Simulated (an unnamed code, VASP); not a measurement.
# Si2Ni: VASP beside the unnamed code, part 2 of 2

Aim: how closely do two programs agree when they are given the same cell, functional and k mesh? The cell is taken from a series of runs on this material, whose earlier steps may have relaxed, scaled, displaced or heated it; both programs get it as it stands.

VASP 6.6.1 and the unnamed code.

So far: The structure; VASP: zone-centre phonons, PBEsol.

### Step 3. The unnamed code: zone-centre phonons, PBEsol

Level of this step: the unnamed code beside VASP: Kohn-Sham DFT, plane waves, PBEsol (unnamed code).

The unnamed code runs on its PAW soft_1 files.

The same cell, functional, mesh and smearing now go to the unnamed code, which takes its cutoff from its data sets.

Contents of input.yaml:

```yaml
crystal:
  lattice:
    - [-0.0361790657, 2.6501289569, 2.7588609253]
    - [2.6501289569, -0.0361790657, 2.7588609253]
    - [2.6139498912, 2.6139498912, 0.0]
  atoms:
    - { symbol: Si, position: [0.2535018337, 0.2535018337, 0.2464981663] }
    - { symbol: Si, position: [0.7464981663, 0.7464981663, 0.7535018337] }
    - { symbol: Ni, position: [0.0, 0.0, 0.0] }
kpoints:
  mp_grid: { grid: [16, 16, 16] }
hamiltonian:
  xc: pbesol
  pseudopotentials: { kind: paw, paw: { folder: soft_1 }, xc_functional: pbe }
scf:
  occupations: { method: methfessel_paxton, width: 0.2 }
output:
  eigenvalues: true
phonons:
  method: dfpt
```

The run is started by

```console
$ dft run input.yaml --threads 4 --pin off --max-ram 10240MiB --backend cpu --events-out ev --progress --plain --runs-dir out
```

Numbers of over 12 decimals in the logs are rounded to 6 here.

What it wrote:

```text
zone centre: on kpoints.mp_grid the ground state, and the responses unless they are solved on pairs of k-points, stand on 1098 of the mesh's 4096 k-points, reduced under 2 symmetry operations, with k and −k counted as one. Each operation leaves every solved displacement unchanged or reverses it
Engine: dft, aarch64-unknown-linux-gnu
Pseudopotentials: kind: paw
Pseudopotential: Si, paw, valence charge 4, recommended cutoff 420 eV (normal), soft_1/Si.paw
Pseudopotential: Ni, paw, valence charge 18, recommended cutoff 420 eV (normal), soft_1/Ni.paw
Functional definition: PBEsol
  exchange = pbesol_x
  correlation = pbesol_c
Crystal: 3 atoms, lattice volume = 38.745 Å³
Basis set: ecut = 420 eV, 753 PW (Γ), exchange–correlation on 54×54×54 points (8 copies of the dense FFT grid, shifted against one another)
Bands: 17, of which v1, the nominal top of the filled ones, is band 13 counted from 1 (12 counted from 0)
Symmetry: 8 space group operations
k-points: 1098 of 4096 (irreducible under 2 space group operations, time reversal used)
Non-local potential: Si, projectors of the file, l = 0: 2, l = 1: 2, l = 2: 1
Non-local potential: Ni, projectors of the file, l = 0: 3, l = 1: 2, l = 2: 3, l = 3: 1
PAW form: soft (Blöchl's): semilocal exchange-correlation on the pseudo side does not see the compensation charge
PAW frozen core: Si, regenerated for the run's functional, and the local potential with it (the file was generated under x = pbe(κ = 0.804, μ = 0.219515), c = pbe(β = 0.066725))
PAW frozen core: Ni, regenerated for the run's functional, and the local potential with it (the file was generated under x = pbe(κ = 0.804, μ = 0.219515), c = pbe(β = 0.066725))
PAW one-centre angular grid: Si, 110 points (default); XC on 64 Gauss nodes
PAW one-centre angular grid: Ni, 590 points (default); XC on 64 Gauss nodes
Initial density: superposition of atomic densities (chi_scale 0.1, normalization cell, long waves kept (reshape's long-wave potential 0.00 eV rms))
Initial wavefunctions: pseudopotential atomic-orbital guess
Functional: x = pbesol(κ = 0.804, μ = 0.123457), c = pbesol(β = 0.046)
SCF iter   1: F=—  HF=-7050.155881 eV  |F-HF|=—  |Δ(HF+E_count)|=         —  Δρ=8.32e-2  dr2=3.61e0  ethr=3.10e-3  ⟨swp⟩=5.3  Hψ=95158  notcnv=0
preconditioner: auto → Kerker (q_TF=auto, 2.553 Å⁻¹)  [metal: Δε(μ)=0.009 eV  Ē_g=8.954 eV  σ=0.200 eV  W_gap=0.04  n_scr=14 (ndim 8)  ℏωp=25.3 eV  f_vac=0.000  D(μ)=0.72/eV (n_scr^D=0)]
SCF iter   2: F=—  HF=-7049.654315 eV  |F-HF|=—  |Δ(HF+E_count)|=   5.02e-1  S|Δr|=    0.00e0  Δρ=3.94e-2  dr2=1.06e0  ethr=3.10e-3  ⟨swp⟩=2.0  Hψ=31699  notcnv=0  defer=18
SCF iter   3: F=—  HF=-7049.342358 eV  |F-HF|=—  |Δ(HF+E_count)|=   3.12e-1  S|Δr|=    0.00e0  Δρ=2.32e-2  dr2=2.20e-1  ethr=3.10e-3  ⟨swp⟩=2.8  Hψ=35756  notcnv=0  defer=18
SCF iter   4: F=—  HF=-7049.308436 eV  |F-HF|=—  |Δ(HF+E_count)|=   3.39e-2  S|Δr|=    0.00e0  Δρ=9.34e-3  dr2=2.54e-2  ethr=8.45e-4  ⟨swp⟩=2.0  Hψ=31069  notcnv=0  defer=10
SCF iter   5: F=—  HF=-7049.308126 eV  |F-HF|=—  |Δ(HF+E_count)|=   3.10e-4  S|Δr|=    0.00e0  Δρ=4.30e-3  dr2=6.66e-3  ethr=9.79e-5  ⟨swp⟩=2.1  Hψ=27216  notcnv=0  defer=9
SCF iter   6: F=—  HF=-7049.307795 eV  |F-HF|=—  |Δ(HF+E_count)|=   3.30e-4  S|Δr|=    0.00e0  Δρ=2.10e-3  dr2=1.66e-3  ethr=2.56e-5  ⟨swp⟩=1.0  Hψ=18657  notcnv=0  defer=9
SCF iter   7: F=—  HF=-7049.307655 eV  |F-HF|=—  |Δ(HF+E_count)|=   1.40e-4  S|Δr|=    0.00e0  Δρ=2.67e-4  dr2=3.25e-5  ethr=6.38e-6  ⟨swp⟩=1.0  Hψ=18981  notcnv=0  defer=9
SCF iter   8: F=—  HF=-7049.307657 eV  |F-HF|=—  |Δ(HF+E_count)|=   2.03e-6  S|Δr|=    0.00e0  Δρ=2.59e-5  dr2=3.14e-7  ethr=1.25e-7  ⟨swp⟩=2.3  Hψ=26879  notcnv=0  defer=9
SCF iter   9: F=—  HF=-7049.307675 eV  |F-HF|=—  |Δ(HF+E_count)|=   1.76e-5  S|Δr|=    0.00e0  Δρ=5.08e-6  dr2=6.75e-9  ethr=1.21e-9  ⟨swp⟩=2.0  Hψ=28646  notcnv=0  defer=9
SCF iter  10: F=—  HF=-7049.307675 eV  |F-HF|=—  |Δ(HF+E_count)|=  3.25e-10  S|Δr|=    0.00e0  Δρ=9.32e-7  dr2=2.02e-10  ethr=2.59e-11  ⟨swp⟩=2.6  Hψ=31558  notcnv=0  defer=9
SCF iter  11: F=—  HF=-7049.307675 eV  |F-HF|=—  |Δ(HF+E_count)|=  1.17e-10  S|Δr|=    0.00e0  Δρ=2.36e-7  dr2=2.21e-11  ethr=1.00e-12  ⟨swp⟩=2.3  Hψ=30023  notcnv=0  defer=9
SCF iter  12: F=-7049.307675 eV  HF=-7049.307675 eV  |F-HF|=1.82e-12  |Δ(HF+E_count)|=  1.82e-12  S|Δr|=    0.00e0  Δρ=5.61e-8  dr2=9.44e-13  ethr=1.00e-12  ⟨swp⟩=5.5  Hψ=81064  notcnv=0
the search or the solves at the SCF's close seem to have found levels that the self-consistency loop had missed (the run counts 1). By its estimate they hold under 1e-12 electrons; where the run keeps them, the occupations were computed again with them
SCF 1 converged in 12 iterations: F = -7049.307675 eV  dr2 = 9.44e-13
  greatest PAW one-centre occupation: 1.000 electrons in one spin orbital (limit 2), on the Ni atom at site 2 (counted from 0), in its partial waves of l = 1
DFPT response loops at Γ: preconditioner auto → Kerker (q_TF=auto, 2.553 Å⁻¹) (partly filled bands, converged f_vac=0.000); β = 1.00, the filter's whole step (`scf.mixing.beta` (0.50) is not read by the response loops under this deck's `scf.mixing.preconditioner`; to damp them name `kerker` or `kerker_dos`, under which they read `scf.mixing.beta`, and type it under 1.00, their step now; both keys bind the ground state too); Broyden in place of MSR1
SCF converged after 12 iterations
Stability not checked: this state was not tested for a lower state beside it, because cold or Methfessel-Paxton smearing, or corrected tetrahedra, fill the levels in a way that the test cannot read (fill_not_monotonic; see scf.lower_state_search)
Free energy (F): -7049.307675 eV
Harris-Foulkes:  -7049.307675 eV  (|F-HF|=1.82e-12)
Internal energy: -7049.308102 eV  (E = F + TS)
E sigma→0 (E₀):  -7049.307781 eV
Entropy (-TS):   0.000427 eV (0.142 meV/atom)
Fermi energy:    13.453683 eV
--- Per-component energies (eV) ---
  E_band       = -341.029693
  E_kinetic    = 430.798472
  E_local      = -4180.566903  (includes V_loc(G=0)·N_el)
  E_nonlocal   = -75.323781
  E_hartree    = 2163.141472
  E_xc         = -228.857214
  E_vxc        = -247.503554  (∫ρ·V_xc dr)
  E_paw        = -2614.257722  (= ΣΔE_a)
  E_vpaw       = -594.717881  (= ΣTr[D̂ρ^β])
  E_aug_tail   = 0.000948  (compensation charges beyond the density's cutoff)
  E_ewald      = -2544.503783
  E_core_change = 0.260411  (= ΣΔE_core)
  E_smearing   = 0.000427  (= −TS)
  E_closure    = 0.000000  (closes the sum)
  Σ components = -7049.307675   (vs F -7049.307675, Δ=0.00e0)
--- Band table (eV; the first three rows and the last of 1098) ---
  k-point 0: bands = [... 9 lower, 9.8902, 13.2799, 14.8950, 15.1708, 15.3662, 15.5171, 15.5199, 16.0682]
  k-point 1: bands = [... 9 lower, 9.8768, 13.2625, 14.2880, 14.5830, 15.0372, 15.8617, 15.9991, 16.8081]
  k-point 2: bands = [... 9 lower, 9.8418, 12.7238, 13.8789, 14.1164, 14.4982, 16.1778, 16.3318, 17.3960]
  k-point 1097: bands = [... 9 lower, 9.6894, 9.7226, 9.8022, 10.2637, 13.2338, 14.9389, 21.1493, 21.9695]
--- Phonons (Γ-DFPT): 4 representative perturbations + reference, on 1098 of 4096 k-points (Σ response iterations 17) ---
  k mesh reduced under 2 symmetry operations, with k and −k counted as one. Each operation leaves every solved displacement unchanged or reverses it
  ASR residual: 3.352e-5 → 0.000e0 eV/Å²; symmetrization residual: 1.444e-6 eV/Å²
  ASR residual per site (eV/Å²): 4.87e-6 4.87e-6 3.35e-5
  Γ frequencies (cm⁻¹): 0.00 0.00 0.00 303.49 314.59 320.59 324.36 345.33 361.41
  non-analytic LO–TO correction: not included (Born effective charges unavailable; polar crystals: no LO–TO splitting at Γ)
```

Wall time 89 s (4 threads of Arm Neoverse V2, shared host); peak memory 2.3 GiB.

The column dr2 measures how far the density is from self-consistency, as an energy; F and HF (Harris–Foulkes) agree once it is small.

### Step 4. Differences

Known differences besides the potentials themselves: the data sets hold 26 valence electrons in the unnamed code (on its PAW soft_1 files) and 18 in VASP; the cutoff is 420 eV in the unnamed code and 600 eV in VASP; the unnamed code makes its cores anew for this functional, VASP keeps those of its PBE data sets. Total energies have different zeros and are not compared.

The two programs side by side:

```csv
quantity,unnamed code,VASP,difference
optical mode 1 (cm⁻¹),303.5,304.3,-0.27 %
optical mode 2 (cm⁻¹),314.6,313.6,+0.30 %
optical mode 3 (cm⁻¹),320.6,321.6,-0.31 %
optical mode 4 (cm⁻¹),324.4,325.0,-0.19 %
optical mode 5 (cm⁻¹),345.3,345.7,-0.11 %
optical mode 6 (cm⁻¹),361.4,361.2,+0.06 %
```

Modes are paired by rising frequency, not by their patterns, so a pair may set unlike modes beside each other; they are those without the splitting of longitudinal modes.

### Step 5. Results

```json
{
  "r.m.s. difference of the optical zone-centre modes, each program's sorted by frequency (zone-centre phonons, PBEsol)": "0.73 cm⁻¹"
}
```

In words: The r.m.s. difference of the optical zone-centre modes, each program's sorted by frequency is 0.73 cm⁻¹ (zone-centre phonons, PBEsol). The data sets hold unlike numbers of valence electrons (26 in the unnamed code and 18 in VASP), so part of the differences may come from the potentials. Such differences can come from data sets, numerical settings and the points named under the comparisons, not from the functional's error against experiment.

[Lines on the potential files, build, host, timing and source positions are cut from VASP's logs without a mark.]

[Logs are printed without paths, hosts, clocks, repeated set-up lines and the standing remarks that a program may print on its own settings, such as how far it seeks lower states.]

[Hosts, paths, dates, database ids (printed as entryN), source tags and the programs' standing remarks are cut or masked in the printed files.]

[VASP runs that did not converge can be left out without a line of their own.]
